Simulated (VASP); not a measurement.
# Si (I4/mmm) in VASP: notebook

Runs on Si. Level: PBEsol. Tasks: single point.

Program: VASP 6.6.1. These are calculated values, not measurements. Logs are shortened: lines on timing, memory, paths and dates and some standing lists are left out, and cuts for length are marked.

### 1 The cell of the first run

Symmetry: I4/mmm, No. 139, tetragonal system. The conventional cell has a = 3.435 Å, b = 3.435 Å, c = 2.370 Å, α = 90.00°, β = 90.00°, γ = 90.00°. Within 3.1 Å of Si (site symmetry 4/mmm) lie 10 Si at 2.37 to 2.70 Å.

### 2 Single point, PBEsol

Contents of INCAR:

```
ALGO     = Normal         # electronic algorithm
EDIFF    = 1E-6           # SCF threshold, eV
ENCUT    = 520            # plane-wave cutoff, eV
GGA      = PS             # functional
ISIF     = 2              # what is computed and relaxed
ISMEAR   = 0              # smearing method
LASPH    = T              # aspherical terms in the spheres
LCHARG   = F              # write CHGCAR
LREAL    = F              # projectors in reciprocal space
LWAVE    = F              # write WAVECAR
NBANDS   = 8              # bands
NELM     = 100            # most SCF steps
PREC     = Accurate       # precision mode
SIGMA    = 0.15           # smearing width, eV
```

Contents of KPOINTS:

```
k-points
0
Gamma
  26 26 26
```

Contents of POSCAR:

```
Si
1.0
   -1.7174807157      1.7174807157      1.1847545694
    1.7174807157     -1.7174807157      1.1847545694
    1.7174807157      1.7174807157     -1.1847545694
Si
1
Direct
    0.0000000000      0.0000000000      0.0000000000
```

Potentials or basis: VASP PAW PBE potentials, release 64 (Si).

The run is started by

```console
$ cat potpaw_PBE.64/Si/POTCAR > POTCAR
$ mpirun -np 1 vasp_std > vasp.out
```

OUTCAR:

```text
EDIFF = 1E-6
   ENCUT = 520
   GGA = PS
   ISIF = 2
   ISMEAR = 0
   LASPH = T
   LREAL = F
   NELM = 100
   PREC = Accurate

 ion  position               nearest neighbor table
   1  0.000  0.000  0.000-

  LATTYP: Found a body centered tetragonal cell.
 ALAT       =     3.4349614314
 C/A-ratio  =     0.6898211774

  Lattice vectors:

 A1 = (  -1.7174807157,   1.7174807157,   1.1847545694)
 A2 = (   1.7174807157,  -1.7174807157,   1.1847545694)
 A3 = (   1.7174807157,   1.7174807157,  -1.1847545694)

Analysis of symmetry for initial positions (statically):
=====================================================================
 Subroutine PRICEL returns:
 Original cell was already a primitive cell.

 Routine SETGRP: Setting up the symmetry group for a
 body centered tetragonal supercell.

 Subroutine GETGRP returns: Found 16 space group operations
 (whereof 16 operations were pure point group operations)
 out of a pool of 16 trial point group operations.

The static configuration has the point symmetry D_4h.

Analysis of symmetry for dynamics (positions and initial velocities):
=====================================================================
 Subroutine PRICEL returns:
 Original cell was already a primitive cell.

 Routine SETGRP: Setting up the symmetry group for a
 body centered tetragonal supercell.

 Subroutine GETGRP returns: Found 16 space group operations
 (whereof 16 operations were pure point group operations)
 out of a pool of 16 trial point group operations.

The dynamic configuration has the point symmetry D_4h.

 Subroutine INISYM returns: Found 16 space group operations
 (whereof 16 operations are pure point group operations),
 and found     1 'primitive' translations

----------------------------------------------------------------------------------------

                                     Primitive cell

  volume of cell :      13.9789

  direct lattice vectors                    reciprocal lattice vectors
    -1.717480716  1.717480716  1.184754569     0.000000000  0.291124084  0.422028336
     1.717480716 -1.717480716  1.184754569     0.291124084  0.000000000  0.422028336
     1.717480716  1.717480716 -1.184754569     0.291124084  0.291124084  0.000000000

  length of vectors
     2.702429168  2.702429168  2.702429168     0.512699862  0.512699862  0.411711628

  position of ions in fractional coordinates (direct lattice)
     0.000000000  0.000000000  0.000000000

  ion indices of the primitive-cell ions
   primitive index   ion index
                 1           1

----------------------------------------------------------------------------------------

 KPOINTS: k-points

Automatic generation of k-mesh.
 Grid dimensions read from file:
 generate k-points for:   26   26   26

 Generating k-lattice:

  Cartesian coordinates                     Fractional coordinates (reciprocal lattice)
     0.000000000  0.011197080  0.016231859     0.038461538 -0.000000000  0.000000000
     0.011197080  0.000000000  0.016231859    -0.000000000  0.038461538  0.000000000
     0.011197080  0.011197080  0.000000000     0.000000000  0.000000000  0.038461538

  Length of vectors
     0.019719225  0.019719225  0.015835063

  Shift w.r.t. Gamma in fractional coordinates (k-lattice)
     0.000000000  0.000000000  0.000000000

 Subroutine IBZKPT returns following result:
 ===========================================

 Found   1330 irreducible k-points:

 Following reciprocal coordinates:
            Coordinates               Weight
  0.000000  0.000000  0.000000      1.000000
  0.038462 -0.000000  0.000000      8.000000
  0.076923 -0.000000  0.000000      8.000000
  0.115385 -0.000000  0.000000      8.000000
  0.153846 -0.000000  0.000000      8.000000
  0.192308 -0.000000  0.000000      8.000000
[... 16 lines left out ...]
  0.346154  0.038462  0.000000     16.000000
  0.384615  0.038462  0.000000     16.000000
 [... further k-points ...]
   k-points           NKPTS =   1330   k-points in BZ     NKDIM =   1330   number of bands    NBANDS=      8
   number of dos      NEDOS =    301   number of ions     NIONS =      1
   total plane-waves  NPLWV =   8000
   dimension x,y,z NGX =    20 NGY =   20 NGZ =   20
   dimension x,y,z NGXF=    40 NGYF=   40 NGZF=   40
   ions per type =               1
   NGX,Y,Z   is equivalent  to a cutoff of  12.30, 12.30, 12.30 a.u.
   NGXF,Y,Z  is equivalent  to a cutoff of  24.61, 24.61, 24.61 a.u.
 SYSTEM =  unknown system
   PREC   = accura    normal or accurate (medium, high low for compatibility)
   ISTART =      0    job   : 0-new  1-cont  2-samecut
   ICHARG =      2    charge: 1-file 2-atom 10-const
   ISPIN  =      1    spin polarized calculation?
   LNONCOLLINEAR =      F non collinear calculations
   LSORBIT =      F    spin-orbit coupling
   LASPH  =      T    aspherical Exc in radial PAW
   ENCUT  =  520.0 eV  38.22 Ry    6.18 a.u.   5.02  5.02  5.02*2*pi/ulx,y,z
   NELM   =    100;   NELMIN=  2; NELMDL= -5     # of ELM steps
   EDIFF  = 0.1E-05   stopping-criterion for ELM
   LREAL  =      F    real-space projection
   EDIFFG = 0.1E-04   stopping-criterion for IOM
   NSW    =      0    number of steps for IOM
   IBRION =     -1    ionic relax: 0-MD 1-quasi-New 2-CG
   NFREE  =      0    steps in history (QN), initial steepest desc. (CG)
   ISIF   =      2    stress and relaxation
   ISYM   =      2    0-nonsym 1-usesym 2-fastsym
   POTIM  = 0.5000    time-step for ionic-motion
   TEBEG  =    0.0;   TEEND  =   0.0 temperature during run
   PSTRESS=    0.0 pullay stress
   NELECT =       4.0000    total number of electrons
   NUPDOWN=      -1.0000    fix difference up-down
   EMIN   =  10.00;   EMAX   =-10.00  energy-range for DOS
   EFERMI =   0.00;   METHOD = LEGACY
   ISMEAR =     0;   SIGMA  =   0.15  broadening in eV -4-tet -1-fermi 0-gaus
   EFERMI_NEDOS =   21; number of points for ismear=-14 and -15
   IALGO  =     38    algorithm
   IMIX   =      4    mixing-type and parameters
     AMIX     =   0.40;   BMIX     =  1.00
     AMIX_MAG =   1.60;   BMIX_MAG =  1.00
  volume/ion in A,a.u.               =      13.98        94.33
  Fermi-wavevector in a.u.,A,eV,Ry     =   1.078791  2.038620 15.834335  1.163791
  Thomas-Fermi vector in A             =   2.214739
   LORBIT       =      0    0 simple, 1 ext, 2 COOP (PROOUT), +10 PAW based schemes
   GGA     = PS    functional components
   LHFCALC =     F    Hartree Fock is set to
   AEXX    =    0.0000 exact exchange contribution
   IVDW    =     0    specifies the selected vdW correction
   LEPSILON=     F    determine dielectric tensor
   LRPA    =     F    only Hartree local field effects (RPA)
 non-spin polarized calculation
 Gauss-broadening in eV      SIGMA  =   0.15
  energy-cutoff  :      520.00
  volume of cell :       13.98
 maximum number of plane-waves:       394
   NGX = 11   NGY = 11   NGZ = 11

 number of electron       3.9999999 magnetization

 Free energy of the ion-electron system (eV)
  ---------------------------------------------------
  ext. energy  EPLUGINS =         0.00000000
  ---------------------------------------------------
  free energy    TOTEN  =        -5.32301858 eV

  energy without entropy =       -5.31859709  energy(sigma->0) =       -5.32080783

 E-fermi :  10.4805     XC(G=0): -11.3403

 val. band max:       10.4799764033   @ k =  -0.3077  -0.3846   0.3077
 cond. band min:      10.4908145076   @ k =  -0.3462  -0.4615   0.2692
 fundamental gap:      0.0108381043
 Fermi energy:        10.4804974259

 k-point     1 :       0.0000    0.0000    0.0000
  band No.  band energies     occupation
      1      -4.3180      2.00000
      2      18.0861      0.00000
      3      18.3128      0.00000
      4      18.3128      0.00000
      5      20.9175      0.00000
      6      27.4718      0.00000
      7      29.0810      0.00000
      8      29.0810      0.00000

 k-point     2 :       0.0385   -0.0000    0.0000
  band No.  band energies     occupation
      1      -4.2618      2.00000
      2      17.3880      0.00000
      3      18.1552      0.00000
      4      19.1055      0.00000
      5      21.0426      0.00000
      6      27.2170      0.00000
      7      28.5203      0.00000
      8      28.6418      0.00000

 k-point     3 :       0.0769   -0.0000    0.0000
  band No.  band energies     occupation
      1      -4.0930      2.00000
      2      16.6863      0.00000
      3      17.7837      0.00000
      4      20.0863      0.00000
      5      21.2302      0.00000
      6      26.4146      0.00000
      7      27.3240      0.00000
      8      27.9518      0.00000

 k-point     4 :       0.1154   -0.0000    0.0000
  band No.  band energies     occupation
      1      -3.8121      2.00000
      2      16.0824      0.00000
      3      17.3419      0.00000
      4      21.0474      0.00000
      5      21.1309      0.00000
      6      25.4332      0.00000
      7      26.0017      0.00000
      8      27.5305      0.00000

 k-point     5 :       0.1538   -0.0000    0.0000
  band No.  band energies     occupation
      1      -3.4197      2.00000
      2      15.5795      0.00000
      3      16.8992      0.00000
      4      20.1424      0.00000
      5      22.1246      0.00000
      6      24.7041      0.00000
      7      24.8318      0.00000
      8      27.5102      0.00000

 k-point     6 :       0.1923   -0.0000    0.0000
  band No.  band energies     occupation
      1      -2.9165      2.00000
      2      15.1785      0.00000
      3      16.4562      0.00000
      4      18.7192      0.00000
      5      22.3965      0.00000
      6      24.0428      0.00000
      7      24.5393      0.00000
      8      27.9953      0.00000

 k-point     7 :       0.2308   -0.0000    0.0000
  band No.  band energies     occupation
      1      -2.3035      2.00000
      2      14.8796      0.00000
      3      15.8515      0.00000
      4      17.2886      0.00000
      5      21.5524      0.00000
      6      23.2974      0.00000
      7      25.5366      0.00000
      8      28.6171      0.00000
[... 133 lines left out ...]
 k-point    20 :       0.2308    0.0385    0.0000
  band No.  band energies     occupation
      1      -1.7944      2.00000
      2      14.8060      0.00000
      3      15.4431      0.00000
      4      17.2410      0.00000
      5      20.1526      0.00000
      6      22.4038      0.00000
      7      25.8340      0.00000
      8      27.7604      0.00000

 k-point    21 :       0.2692    0.0385    0.0000
  band No.  band energies     occupation
      1      -1.0005      2.00000
      2      13.5052      0.00000
      3      14.9137      0.00000
      4      16.9253      0.00000
      5      19.1607      0.00000
      6      21.7131      0.00000
      7      27.2233      0.00000
      8      27.4649      0.00000

 k-point    22 :       0.3077    0.0385    0.0000
  band No.  band energies     occupation
      1      -0.1016      2.00000
      2      11.8115      0.00000
      3      14.8500      0.00000
      4      16.6740      0.00000
      5      18.3072      0.00000
      6      21.0425      0.00000
      7      27.1847      0.00000
      8      28.8421      0.00000

 k-point    23 :       0.3462    0.0385    0.0000
  band No.  band energies     occupation
      1       0.8990      2.00000
      2      10.1367      1.99881
      3      14.9049      0.00000
      4      16.3664      0.00000
      5      17.6719      0.00000
      6      20.4617      0.00000
      7      27.0820      0.00000
      8      30.4574      0.00000

 k-point    24 :       0.3846    0.0385    0.0000
  band No.  band energies     occupation
      1       1.9951      2.00000
      2       8.5290      2.00000
      3      15.0513      0.00000
      4      15.9245      0.00000
      5      17.3087      0.00000
      6      20.0247      0.00000
      7      27.0810      0.00000
      8      31.6632      0.00000

 [... further k-points ...]

------------------------ aborting loop because EDIFF is reached ----------------------------------------

  FORCE on cell =-STRESS in cart. coord.  units (eV):
  Direction    XX          YY          ZZ          XY          YZ          ZX
  --------------------------------------------------------------------------------------
  -------------------------------------------------------------------------------------
  Total       -0.1177042     -0.1177042      1.6151613      0.0000000      0.0000000      0.0000000
  in kB      -13.4905793    -13.4905793    185.1204319      0.0000000      0.0000000      0.0000000
  external PRESSURE =      52.7130911 kB  Pullay stress =       0.0000000 kB

 VOLUME and BASIS-vectors are now :
 -----------------------------------------------------------------------------
  energy-cutoff  :      520.00
  volume of cell :       13.98
      direct lattice vectors                 reciprocal lattice vectors
    -1.717480716  1.717480716  1.184754569     0.000000000  0.291124084  0.422028336
     1.717480716 -1.717480716  1.184754569     0.291124084  0.000000000  0.422028336
     1.717480716  1.717480716 -1.184754569     0.291124084  0.291124084  0.000000000

 POSITION                                       TOTAL-FORCE (eV/Angst)
 -----------------------------------------------------------------------------------
      0.00000      0.00000      0.00000        -0.000000      0.000000      0.000000
 -----------------------------------------------------------------------------------
    total drift:                                0.000000      0.000000      0.000000

  FREE ENERGIE OF THE ION-ELECTRON SYSTEM (eV)
  ---------------------------------------------------
  free  energy   TOTEN  =        -5.3230185787 eV

  energy  without entropy=       -5.3185970892  energy(sigma->0) =       -5.32080783
```

Wall time 36 s (1 thread of Intel Xeon 6975P-C (Granite Rapids), shared host); peak memory 0.22 GiB.

Results:

| Item | Value |
| --- | --- |
| Free energy | -5.3230 eV |
| Pressure | 5.3 GPa |
| Band gap on the k mesh | zero (bands 2 and 3 overlap by 11.78 eV) |

Caveat: the stress differs along the axes, from -1 to 19 GPa; the PAW data sets were made with another functional, which shifts forces and pressure a little.

### 3 Single point, PBEsol

Contents of INCAR:

```
SYSTEM = Si
PREC = Accurate
ENCUT = 520
EDIFF = 1E-7
ISMEAR = 0
SIGMA = 0.15
LREAL = .False.
LASPH = .True.
NELM = 80
ALGO = Normal
ISIF = 2
LWAVE = .False.
LCHARG = .False.
GGA = PS
NBANDS = 8
```

Contents of KPOINTS:

```
regular mesh
0
Gamma
  26 26 26
  0 0 0
```

Contents of POSCAR:

```
Si
1.0
   -1.6727674492      1.6727674492      1.2489383275
    1.6727674492     -1.6727674492      1.2489383275
    1.6727674492      1.6727674492     -1.2489383275
Si
1
Direct
    0.0000000000      0.0000000000      0.0000000000
```

Potentials or basis: VASP PAW PBE potentials, release 64 (Si).

The run is started by

```console
$ cat potpaw_PBE.64/Si/POTCAR > POTCAR
$ mpirun -np 1 vasp_std > vasp.out
```

Wall time 39 s (1 thread of Intel Xeon 6975P-C (Granite Rapids), shared host); peak memory 0.22 GiB.

Results (log left out):

- Free energy: -5.3804 eV
- Pressure: 2.2 GPa
- Band gap on the k mesh: zero (bands 2 and 3 overlap by 12.51 eV)

Stress tensor (GPa, compression positive):
```
0.01 0.00 0.00
0.00 0.01 0.00
0.00 0.00 6.63
```

Levels at points of the mesh, in eV from the Fermi level:
| k point | band 1 | band 2 | band 3 | band 4 | band 5 | band 6 | band 7 |
| --- | --- | --- | --- | --- | --- | --- | --- |
| (0.00, 0.00, 0.00) | -14.76 | 8.54 | 9.01 | 9.01 | 11.66 | 15.32 | 16.83 |
| (0.50, 0.00, 0.00) | -6.27 | -5.51 | 4.75 | 5.99 | 6.04 | 9.15 | 17.99 |
| (0.50, 0.50, 0.00) | -9.10 | -7.60 | 10.97 | 11.98 | 12.11 | 13.53 | 16.06 |
| (0.50, 0.50, 0.50) | -3.01 | -3.01 | -2.72 | 0.81 | 6.58 | 8.67 | 25.92 |

Caveat: the stress differs along the axes, from 0 to 7 GPa; the PAW data sets were made with another functional, which shifts forces and pressure a little.

### 4 Single point, PBEsol

Contents of INCAR:

```
SYSTEM = Si
  PREC = Accurate
  ENCUT = 520
  EDIFF = 1E-6
  ISMEAR = 0
  SIGMA = 0.15
  LREAL = .FALSE.
  LASPH = .TRUE.
  NELM = 60
  ALGO = Normal
  ISIF = 2
  LWAVE = .FALSE.
  LCHARG = .FALSE.
  GGA = PS
  NBANDS = 8
```

Contents of KPOINTS:

```
regular mesh
0
G
  26 26 26
  0 0 0
```

Contents of POSCAR:

```
Si
1.0
   -1.5760401713      1.5760401713      1.4069464414
    1.5760401713     -1.5760401713      1.4069464414
    1.5760401713      1.5760401713     -1.4069464414
Si
1
Direct
    0.0000000000      0.0000000000      0.0000000000
```

The run is started by

```console
$ cat potpaw_PBE.64/Si/POTCAR > POTCAR
$ mpirun -np 1 vasp_std > vasp.out
```

Run time: 33 s. Hardware: 1 thread of Intel Xeon 6975P-C (Granite Rapids), shared host; peak memory 0.22 GiB.

Results (log left out):

| Item | Value |
| --- | --- |
| Free energy | -5.3778 eV |
| Pressure | 1.5 GPa |
| Band gap on the k mesh | zero (bands 2 and 3 overlap by 14.98 eV) |

Stress tensor (GPa, compression positive):
```
 3.00  0.00  0.00
 0.00  3.00  0.00
 0.00  0.00 -1.62
```

Levels at points of the mesh, in eV from the Fermi level:
| k point | band 1 | band 2 | band 3 | band 4 | band 5 |
| --- | --- | --- | --- | --- | --- |
| (0.00, 0.00, 0.00) | -14.67 | 10.98 | 11.28 | 11.28 | 12.81 |
| (0.50, 0.00, 0.00) | -6.61 | -6.54 | 5.15 | 6.85 | 7.39 |
| (0.50, 0.50, 0.00) | -7.82 | -7.14 | 7.35 | 9.54 | 10.37 |
| (0.50, 0.50, 0.50) | -1.56 | -1.56 | 0.06 | 1.59 | 1.86 |

Caveat: the PAW data sets were made with another functional, which shifts forces and pressure a little.

### 5 Single point, PBEsol

Contents of INCAR:

```
ALGO     = Normal         # electronic algorithm
EDIFF    = 1E-6           # SCF threshold, eV
ENCUT    = 520            # plane-wave cutoff, eV
GGA      = PS             # functional
ISIF     = 2              # what is computed and relaxed
ISMEAR   = 0              # smearing method
LASPH    = True           # aspherical terms in the spheres
LCHARG   = False          # write CHGCAR
LREAL    = False          # projectors in reciprocal space
LWAVE    = False          # write WAVECAR
NBANDS   = 8              # bands
NELM     = 60             # most SCF steps
PREC     = Accurate       # precision mode
SIGMA    = 0.15           # smearing width, eV
```

Contents of KPOINTS:

```
k-points
0
Gamma
  26 26 26
```

Contents of POSCAR:

```
Si
1.0
   -1.6492042056      1.6492042056      1.2848820558
    1.6492042056     -1.6492042056      1.2848820558
    1.6492042056      1.6492042056     -1.2848820558
Si
1
Direct
    0.0000000000      0.0000000000      0.0000000000
```

The run is started by

```console
$ cat potpaw_PBE.64/Si/POTCAR > POTCAR
$ mpirun -np 1 vasp_std > vasp.out
```

Wall time 33 s (1 thread of Intel Xeon 6975P-C (Granite Rapids), shared host); peak memory 0.22 GiB.

The run converged. Its results:

```yaml
Free_energy: -5.3912 eV
Pressure: 1.4 GPa
Band_gap_on_the_k_mesh: zero (bands 2 and 3 overlap by 13.03 eV)
```

Stress tensor (GPa, compression positive):
```
0.48 0.00 0.00
0.00 0.48 0.00
0.00 0.00 3.11
```

Levels at points of the mesh, in eV from the Fermi level:
| k point | band 1 | band 2 | band 3 | band 4 | band 5 | band 6 |
| --- | --- | --- | --- | --- | --- | --- |
| (0.00, 0.00, 0.00) | -14.74 | 9.08 | 9.63 | 9.63 | 12.34 | 14.57 |
| (0.50, 0.00, 0.00) | -6.36 | -5.79 | 4.78 | 6.15 | 6.32 | 9.24 |
| (0.50, 0.50, 0.00) | -8.80 | -7.50 | 9.97 | 11.99 | 12.11 | 12.46 |
| (0.50, 0.50, 0.50) | -2.69 | -2.69 | -2.06 | 0.98 | 5.33 | 7.60 |

Caveat: the PAW data sets were made with another functional, which shifts forces and pressure a little.

(Continued in part 2 of 2.)
